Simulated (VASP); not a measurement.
# A VASP study of SrB6 (PBEsol + D3(BJ)): structure first, properties next, part 4 of 7

How well does PBEsol + D3(BJ) reproduce what experiment finds for SrB6? The cell is relaxed first, and properties follow on it. The start is a computed cell from the Materials Project.

VASP 6.6.1, plane waves and PAW; the level of theory is named at each step.

So far. Step 5 (Single point with fields (PBEsol + D3(BJ))): In this run the pressure is -0.03 GPa, small enough to go on. Step 6 (Band structure (PBEsol + D3(BJ))): There is no gap at this level; the bands overlap by 0.04 eV. The relaxed cell has a = 4.149 Å (conventional setting).

## Step 8: Independent-particle dielectric function (PBEsol + D3(BJ))

Level of this step: PBEsol with D3(BJ); plane waves and PAW (Sr_sv, B) (VASP).

LOPTICS sums transitions from filled to empty bands. NBANDS is raised for it.

INCAR reads:

```
SYSTEM = SrB6
PREC = Accurate
ENCUT = 420
EDIFF = 1E-06
NELM = 100
ISMEAR = 0
SIGMA = 0.05
LREAL = .FALSE.
ALGO = Normal
GGA = PS
IVDW = 12
NBANDS = 70
LORBIT = 11
LWAVE = .FALSE.
LCHARG = .FALSE.
KPAR = 4
LOPTICS = .TRUE.
NEDOS = 1500
CSHIFT = 0.1
```

POSCAR reads:

```
SrB6
1.0
    4.1486016972      0.0000000000      0.0000000000
    0.0000000000      4.1486016972      0.0000000000
    0.0000000000      0.0000000000      4.1486016972
Sr B
1 6
Direct
    0.0000000000      0.0000000000      0.0000000000
    0.2022348665      0.5000000000      0.5000000000
    0.5000000000      0.5000000000      0.7977651335
    0.5000000000      0.5000000000      0.2022348665
    0.5000000000      0.2022348665      0.5000000000
    0.5000000000      0.7977651335      0.5000000000
    0.7977651335      0.5000000000      0.5000000000
```

KPOINTS reads:

```
Automatic mesh
0
Gamma
10 10 10
0 0 0
```

Potentials, in the order of the species: Sr_sv and B (PBE family, release 64).

Launch:

```bash
> mpirun -np 4 vasp_std
```

The program printed:

```text
[... set-up lines as in an earlier step ...]
 entering main loop
       N       E                     dE             d eps       ncg     rms          rms(c)
DAV:   1     0.874641895723E+02    0.87464E+02   -0.90621E+03  7840   0.316E+02
DAV:   2    -0.477907183809E+02   -0.13525E+03   -0.12824E+03  9424   0.112E+02
DAV:   3    -0.517847824326E+02   -0.39941E+01   -0.39412E+01  9344   0.154E+01
DAV:   4    -0.518290012161E+02   -0.44219E-01   -0.44171E-01  9514   0.132E+00
DAV:   5    -0.518293929330E+02   -0.39172E-03   -0.39170E-03  9000   0.121E-01    0.144E+01
DAV:   6    -0.479132549093E+02    0.39161E+01   -0.64474E-01  8688   0.372E+00    0.116E+01
DAV:   7    -0.471693422531E+02    0.74391E+00   -0.68449E-01  9678   0.282E+00    0.679E+00
DAV:   8    -0.471707992136E+02   -0.14570E-02   -0.12582E-01  8944   0.102E+00    0.624E-01
DAV:   9    -0.471579070016E+02    0.12892E-01   -0.29252E-02  8982   0.482E-01    0.520E-01
DAV:  10    -0.471556678909E+02    0.22391E-02   -0.24982E-03  8772   0.143E-01    0.108E-01
DAV:  11    -0.471556540406E+02    0.13850E-04   -0.11720E-04  9402   0.266E-02    0.693E-02
DAV:  12    -0.471556436803E+02    0.10360E-04   -0.24924E-05  9810   0.146E-02    0.546E-02
DAV:  13    -0.471556430723E+02    0.60803E-06   -0.54957E-06  8810   0.639E-03
   1 F= -.48524997E+02 E0= -.48524892E+02  d E =-.209636E-03
 optical routines
 imaginary and real dielectric function
 recalculating local potential from charge density
 direction            1
 direction            2
 direction            3
```

The job ended after 19 s (4 MPI ranks of Intel Xeon 6975P-C (Granite Rapids), shared host; peak memory 1.4 GiB; 73 s of CPU time).

From OUTCAR (step 8):

```text
   k-points           NKPTS =     56   k-points in BZ     NKDIM =     56   number of bands    NBANDS=     70

   NELECT =      28.0000    total number of electrons

 E-fermi :   4.5195

 k-point     1 :       0.0000    0.0000    0.0000
  band No.  band energies     occupation
    ...
     10      -0.7402      2.00000
     11      -0.7402      2.00000
     12       4.2077      2.00000
     13       4.2077      2.00000
     14       4.2077      2.00000
     15       7.2990      0.00000
     16       7.2990      0.00000
     17       7.2990      0.00000
     18       8.5861      0.00000
     19       8.5861      0.00000
    ...

 Edisp (eV)   -1.36935

  Total       0.01599     0.01599     0.01599    -0.00000     0.00000    -0.00000
  in kB       0.35881     0.35881     0.35881    -0.00000     0.00000    -0.00000
  external pressure =        0.36 kB  Pullay stress =        0.00 kB

 POSITION                                       TOTAL-FORCE (eV/Angst)
 -----------------------------------------------------------------------------------
      0.00000      0.00000      0.00000         0.000000     -0.000000      0.000000
      0.83899      2.07430      2.07430         0.046069     -0.000000      0.000000
      2.07430      2.07430      3.30961         0.000000      0.000000     -0.046069
      2.07430      2.07430      0.83899        -0.000000     -0.000000      0.046069
      2.07430      0.83899      2.07430        -0.000000      0.046069     -0.000000
      2.07430      3.30961      2.07430         0.000000     -0.046069      0.000000
      3.30961      2.07430      2.07430        -0.046069      0.000000     -0.000000
 -----------------------------------------------------------------------------------
    total drift:                                0.000000     -0.000000      0.000000

  FREE ENERGIE OF THE ION-ELECTRON SYSTEM (eV)
  ---------------------------------------------------
  free  energy   TOTEN  =       -48.5249965816 eV

  energy  without entropy=      -48.5247869460  energy(sigma->0) =      -48.52489176

 plasma frequency squared (from intraband transitions) (eV^2)
  --------------------------------------------------------------------------------------
       0.337      -0.000      -0.000
      -0.000       0.337      -0.000
      -0.000      -0.000       0.337

[... 8 parts as in an earlier step ...]

[... 8 further parts left out ...]
```

With so small a gap the low-energy part of the spectrum hangs on the few k-points near the gap and is not converged. These are independent-particle spectra without excitons or local fields, and fine structure depends on the mesh and on CSHIFT.

This step gave:

```yaml
scf_cycles: 13
bands: 70
energy_at_zero_smearing: -48.52 eV
fermi_energy: 4.519 eV
pressure: 0.03588 GPa
```

The imaginary dielectric function, xx has structure finer than the step of the table below, so its rows give means over 0.5 eV, whole bins alone (the curve runs from 0 to 25.0 eV). Peaks (eV: height): 3.38: 8.61, 3.86: 12.0, 4.47: 13.2, 7.18: 8.88.

Imaginary dielectric function, xx against photon energy; means over each step:

photon energy (eV), imaginary dielectric function, xx and a bar:
```
      0.5        0.1 
      1.0        0.2 
      1.5        0.4 #
      2.0        1.9 ######
      2.5        5.5 #################
      3.0        6.1 ##################
      3.5        7.5 #######################
      4.0        8.8 ###########################
      4.5        9.9 ##############################
      5.0        7.4 ######################
      5.5        6.1 ##################
      6.0        6.6 ####################
      6.5        5.9 ##################
      7.0        7.7 #######################
      7.5        7.9 ########################
      8.0        5.8 ##################
      8.5        5.8 #################
      9.0        5.5 ################
      9.5        4.8 ##############
     10.0        5.2 ################
     10.5        4.3 #############
     11.0        4.3 #############
     11.5        3.0 #########
     12.0        2.7 ########
     12.5        2.4 #######
     13.0        1.8 #####
     13.5        1.3 ####
     14.0        1.3 ####
     14.5        1.4 ####
     15.0        1.2 ###
     15.5        1.1 ###
     16.0        0.8 ##
     16.5        0.7 ##
     17.0        0.8 ##
     17.5        0.8 ##
     18.0        0.8 ##
     18.5        0.7 ##
     19.0        0.7 ##
     19.5        0.7 ##
     20.0        0.7 ##
     20.5        0.7 ##
     21.0        0.6 ##
     21.5        1.0 ###
     22.0        1.8 #####
     22.5        2.0 ######
     23.0        1.7 #####
     23.5        1.5 #####
     24.0        1.3 ####
     24.5        1.0 ###
```

Real dielectric function, xx against photon energy:

photon energy (eV), real dielectric function, xx and a bar from the least value:
```
        0        9.1 #######################
        1        9.6 ########################
        2       12.6 ##############################
        3       10.5 ##########################
        4        4.5 #############
        5        2.2 ########
        6        3.5 ###########
        7        4.2 ############
        8        0.0 ###
        9       -0.5 ##
       10       -0.6 ##
       11       -1.4 
       12       -1.1 #
       13       -1.6 
       14       -0.7 ##
       15       -0.6 ##
       16       -0.4 ###
       17        0.1 ####
       18        0.1 ####
       19        0.4 ####
       20        0.6 #####
       21        0.9 #####
       22        1.3 ######
       23       -0.1 ###
       24       -0.4 ##
```

## Step 9: Field gradients at the nuclei (PBEsol + D3(BJ))

Field gradients probe how far the charge around each nucleus departs from cubic symmetry; LASPH keeps the non-spherical terms inside the spheres.

INCAR reads:

```
SYSTEM = SrB6
PREC = Accurate
ENCUT = 420
EDIFF = 1E-07
NELM = 100
ISMEAR = 0
SIGMA = 0.05
LREAL = .FALSE.
ALGO = Normal
GGA = PS
IVDW = 12
NBANDS = 21
LORBIT = 11
LWAVE = .FALSE.
LCHARG = .FALSE.
KPAR = 4
LEFG = .TRUE.
LASPH = .TRUE.
```

POSCAR is that of step 8.

KPOINTS reads:

```
Automatic mesh
0
Gamma
7 7 7
0 0 0
```

Launch:

```bash
> mpirun -np 4 vasp_std
```

The program printed:

```text
[... set-up lines as in an earlier step ...]
 entering main loop
       N       E                     dE             d eps       ncg     rms          rms(c)
DAV:   1     0.762596235135E+02    0.76260E+02   -0.12082E+04   840   0.106E+03
DAV:   2    -0.475335323708E+02   -0.12379E+03   -0.11810E+03  1131   0.219E+02
DAV:   3    -0.517692534217E+02   -0.42357E+01   -0.42204E+01  1275   0.372E+01
DAV:   4    -0.518278380034E+02   -0.58585E-01   -0.58485E-01  1169   0.377E+00
DAV:   5    -0.518291588057E+02   -0.13208E-02   -0.13207E-02  1198   0.434E-01    0.144E+01
DAV:   6    -0.478751147264E+02    0.39540E+01   -0.53106E+00  1009   0.124E+01    0.108E+01
DAV:   7    -0.471689297056E+02    0.70619E+00   -0.42888E+00  1181   0.105E+01    0.736E+00
DAV:   8    -0.471779768274E+02   -0.90471E-02   -0.68766E-01  1070   0.444E+00    0.183E+00
DAV:   9    -0.471677229237E+02    0.10254E-01   -0.12782E-01  1112   0.182E+00    0.101E+00
DAV:  10    -0.471646019273E+02    0.31210E-02   -0.14979E-02  1100   0.667E-01    0.261E-01
DAV:  11    -0.471646329608E+02   -0.31033E-04   -0.12636E-03  1182   0.190E-01    0.669E-02
DAV:  12    -0.471646179898E+02    0.14971E-04   -0.11203E-04  1115   0.589E-02    0.228E-02
DAV:  13    -0.471646189026E+02   -0.91281E-06   -0.37255E-06  1193   0.113E-02    0.125E-02
DAV:  14    -0.471646182567E+02    0.64590E-06   -0.53373E-06  1146   0.122E-02    0.715E-03
DAV:  15    -0.471646181761E+02    0.80623E-07   -0.58034E-07  1132   0.420E-03
ion   1
     0.0000000    -0.0000000    -0.0000000     0.0000000     0.0000000     0.0000000
     0.0000516    -0.0000000    -0.0000000     0.0000000     0.0000000     0.0000000
     0.0000711    -0.0000000    -0.0000000     0.0000000     0.0000000     0.0000000
     0.0000979    -0.0000000    -0.0000000     0.0000000     0.0000000     0.0000000
     0.0001348    -0.0000000    -0.0000000     0.0000000     0.0000000     0.0000000

     0.0000000    -0.0000000    -0.0000000     0.0000000     0.0000000     0.0000000
     0.0000516    -0.0000000    -0.0000000     0.0000000     0.0000000     0.0000000
     0.0000711    -0.0000000    -0.0000000     0.0000000     0.0000000     0.0000000
     0.0000979    -0.0000000    -0.0000000     0.0000000     0.0000000     0.0000000
     0.0001348    -0.0000000    -0.0000000     0.0000000     0.0000000     0.0000000

ion   2
     0.0000000    -0.0000000    -0.0000000    -5.6314242    -0.0000000     9.7539128
     0.0000257    -0.0000000    -0.0000000    -5.6314242    -0.0000000     9.7539128
     0.0000354    -0.0000000    -0.0000000    -5.6314242    -0.0000000     9.7539128
     0.0000487    -0.0000000    -0.0000000    -5.6314242    -0.0000000     9.7539128
     0.0000671    -0.0000000    -0.0000000    -5.6314241    -0.0000000     9.7539127

     0.0000000    -0.0000000    -0.0000000    -7.8262794    -0.0000000    13.5555136
     0.0000257    -0.0000000    -0.0000000    -7.8262791    -0.0000000    13.5555131
     0.0000354    -0.0000000    -0.0000000    -7.8262789    -0.0000000    13.5555127
     0.0000487    -0.0000000    -0.0000000    -7.8262786    -0.0000000    13.5555121
     0.0000671    -0.0000000    -0.0000000    -7.8262779    -0.0000000    13.5555110

ion   3
     0.0000000    -0.0000000     0.0000000    11.2628484     0.0000000    -0.0000000
     0.0000257    -0.0000000     0.0000000    11.2628484     0.0000000    -0.0000000
     0.0000354    -0.0000000     0.0000000    11.2628484     0.0000000    -0.0000000
     0.0000487    -0.0000000     0.0000000    11.2628483     0.0000000    -0.0000000
     0.0000671    -0.0000000     0.0000000    11.2628482     0.0000000    -0.0000000

     0.0000000    -0.0000000     0.0000000    15.6525588     0.0000000    -0.0000000
     0.0000257    -0.0000000     0.0000000    15.6525583     0.0000000    -0.0000000
     0.0000354    -0.0000000     0.0000000    15.6525578     0.0000000    -0.0000000
     0.0000487    -0.0000000     0.0000000    15.6525571     0.0000000    -0.0000000
     0.0000671    -0.0000000     0.0000000    15.6525558     0.0000000    -0.0000000

ion   4
     0.0000000    -0.0000000    -0.0000000    11.2628484     0.0000000    -0.0000000
     0.0000257    -0.0000000    -0.0000000    11.2628484     0.0000000    -0.0000000
     0.0000354    -0.0000000    -0.0000000    11.2628484     0.0000000    -0.0000000
     0.0000487    -0.0000000    -0.0000000    11.2628483     0.0000000    -0.0000000
     0.0000671    -0.0000000    -0.0000000    11.2628482     0.0000000    -0.0000000

     0.0000000    -0.0000000    -0.0000000    15.6525588     0.0000000    -0.0000000
     0.0000257    -0.0000000    -0.0000000    15.6525583     0.0000000    -0.0000000
     0.0000354    -0.0000000    -0.0000000    15.6525578     0.0000000    -0.0000000
     0.0000487    -0.0000000    -0.0000000    15.6525571     0.0000000    -0.0000000
     0.0000671    -0.0000000    -0.0000000    15.6525558     0.0000000    -0.0000000

ion   5
     0.0000000     0.0000000    -0.0000000    -5.6314242    -0.0000000    -9.7539128
     0.0000257     0.0000000    -0.0000000    -5.6314242    -0.0000000    -9.7539128
     0.0000354     0.0000000    -0.0000000    -5.6314242    -0.0000000    -9.7539128
     0.0000487     0.0000000    -0.0000000    -5.6314242    -0.0000000    -9.7539128
     0.0000671     0.0000000    -0.0000000    -5.6314241    -0.0000000    -9.7539127

     0.0000000     0.0000000    -0.0000000    -7.8262794    -0.0000000   -13.5555136
     0.0000257     0.0000000    -0.0000000    -7.8262791    -0.0000000   -13.5555131
     0.0000354     0.0000000    -0.0000000    -7.8262789    -0.0000000   -13.5555127
     0.0000487     0.0000000    -0.0000000    -7.8262786    -0.0000000   -13.5555121
     0.0000671     0.0000000    -0.0000000    -7.8262779    -0.0000000   -13.5555110

ion   6
     0.0000000     0.0000000    -0.0000000    -5.6314242    -0.0000000    -9.7539128
     0.0000257     0.0000000    -0.0000000    -5.6314242    -0.0000000    -9.7539128
     0.0000354     0.0000000    -0.0000000    -5.6314242    -0.0000000    -9.7539128
     0.0000487     0.0000000    -0.0000000    -5.6314242    -0.0000000    -9.7539128
     0.0000671     0.0000000    -0.0000000    -5.6314241    -0.0000000    -9.7539127

     0.0000000     0.0000000    -0.0000000    -7.8262794    -0.0000000   -13.5555136
     0.0000257     0.0000000    -0.0000000    -7.8262791    -0.0000000   -13.5555131
     0.0000354     0.0000000    -0.0000000    -7.8262789    -0.0000000   -13.5555127
     0.0000487     0.0000000    -0.0000000    -7.8262786    -0.0000000   -13.5555121
     0.0000671     0.0000000    -0.0000000    -7.8262779    -0.0000000   -13.5555110

ion   7
     0.0000000    -0.0000000    -0.0000000    -5.6314242     0.0000000     9.7539128
     0.0000257    -0.0000000    -0.0000000    -5.6314242     0.0000000     9.7539128
     0.0000354    -0.0000000    -0.0000000    -5.6314242     0.0000000     9.7539128
     0.0000487    -0.0000000    -0.0000000    -5.6314242     0.0000000     9.7539128
     0.0000671    -0.0000000    -0.0000000    -5.6314241     0.0000000     9.7539127

     0.0000000    -0.0000000    -0.0000000    -7.8262794     0.0000000    13.5555136
     0.0000257    -0.0000000    -0.0000000    -7.8262791     0.0000000    13.5555131
     0.0000354    -0.0000000    -0.0000000    -7.8262789     0.0000000    13.5555127
     0.0000487    -0.0000000    -0.0000000    -7.8262786     0.0000000    13.5555121
     0.0000671    -0.0000000    -0.0000000    -7.8262779     0.0000000    13.5555110

   1 F= -.48533972E+02 E0= -.48533908E+02  d E =-.127886E-03
```

Wall time 4.8 s (4 MPI ranks); peak memory 0.67 GiB.

From OUTCAR (step 9):

```text
   NELECT =      28.0000    total number of electrons

 E-fermi :   4.5021

 k-point     1 :       0.0000    0.0000    0.0000
  band No.  band energies     occupation
    ...
     10      -0.7479      2.00000
     11      -0.7479      2.00000
     12       4.2039      2.00000
     13       4.2039      2.00000
     14       4.2039      2.00000
     15       7.2984      0.00000
     16       7.2984      0.00000
     17       7.2984      0.00000
     18       8.5877      0.00000
     19       8.5877      0.00000
    ...

 Edisp (eV)   -1.36935

  Total      -0.02327    -0.02327    -0.02327     0.00000     0.00000    -0.00000
  in kB      -0.52218    -0.52218    -0.52218     0.00000     0.00000    -0.00000
  external pressure =       -0.52 kB  Pullay stress =        0.00 kB

 POSITION                                       TOTAL-FORCE (eV/Angst)
 -----------------------------------------------------------------------------------
      0.00000      0.00000      0.00000         0.000000     -0.000000     -0.000000
      0.83899      2.07430      2.07430        -0.021158     -0.000000     -0.000000
      2.07430      2.07430      3.30961         0.000000     -0.000000      0.021158
      2.07430      2.07430      0.83899        -0.000000     -0.000000     -0.021158
      2.07430      0.83899      2.07430        -0.000000     -0.021158     -0.000000
      2.07430      3.30961      2.07430         0.000000      0.021158     -0.000000
      3.30961      2.07430      2.07430         0.021158     -0.000000     -0.000000
 -----------------------------------------------------------------------------------
    total drift:                                0.000000     -0.000000      0.000000

  FREE ENERGIE OF THE ION-ELECTRON SYSTEM (eV)
  ---------------------------------------------------
  free  energy   TOTEN  =       -48.5339716854 eV

  energy  without entropy=      -48.5338437997  energy(sigma->0) =      -48.53390774

 Electric field gradients after diagonalization (V/A^2)
 (convention: |V_zz| > |V_xx| > |V_yy|)
----------------------------------------------------------------------
 ion       V_xx      V_yy      V_zz     asymmetry (V_yy - V_xx)/ V_zz
----------------------------------------------------------------------
   1       0.000     0.000    -0.000       0.131
   2       7.227     7.227   -14.454       0.000
   3       7.227     7.227   -14.454       0.000
   4       7.227     7.227   -14.454       0.000
   5       7.227     7.227   -14.454       0.000
   6       7.227     7.227   -14.454       0.000
   7       7.227     7.227   -14.454       0.000
----------------------------------------------------------------------

[... 8 parts as in an earlier step ...]

[... 9 further parts left out ...]
```

This step gave:

```yaml
scf_cycles: 15
bands: 21
irreducible_k_points: 20
free_energy_toten: -48.53 eV
energy_at_zero_smearing: -48.53 eV
fermi_energy: 4.502 eV
pressure: -0.05222 GPa
```

Electric field gradients, by row:

| atom | Vxx (V/Å²) | Vyy (V/Å²) | Vzz (V/Å²) | asymmetry |
| --- | --- | --- | --- | --- |
| Sr1 | 0 | 0 | 0 | - |
| B2 | 7.227 | 7.227 | -14.45 | 0 |
| B3 | 7.227 | 7.227 | -14.45 | 0 |
| B4 | 7.227 | 7.227 | -14.45 | 0 |
| B5 | 7.227 | 7.227 | -14.45 | 0 |
| B6 | 7.227 | 7.227 | -14.45 | 0 |
| B7 | 7.227 | 7.227 | -14.45 | 0 |

The largest gradient, -14.45 V/Å², sits on B2 and like sites; times the quadrupole moment of a nucleus that has one, it gives the coupling that NMR and NQR see.

[end of part 4 of 7]

[Lines on the potential files, build, host, timing and source positions are cut from VASP's logs without a mark.]

[Logs are printed without paths, hosts, clocks, repeated set-up lines and the standing remarks that a program may print on its own settings, such as how far it seeks lower states.]

[Hosts, paths, dates, database ids (printed as entryN), source tags and the programs' standing remarks are cut or masked in the printed files.]

[A measured line is paired with the nearest computed mode of its activity, which favours agreement.]

[In band tables of VASP the shares of atoms and orbitals are scaled to a sum of 1 inside the atoms' spheres.]
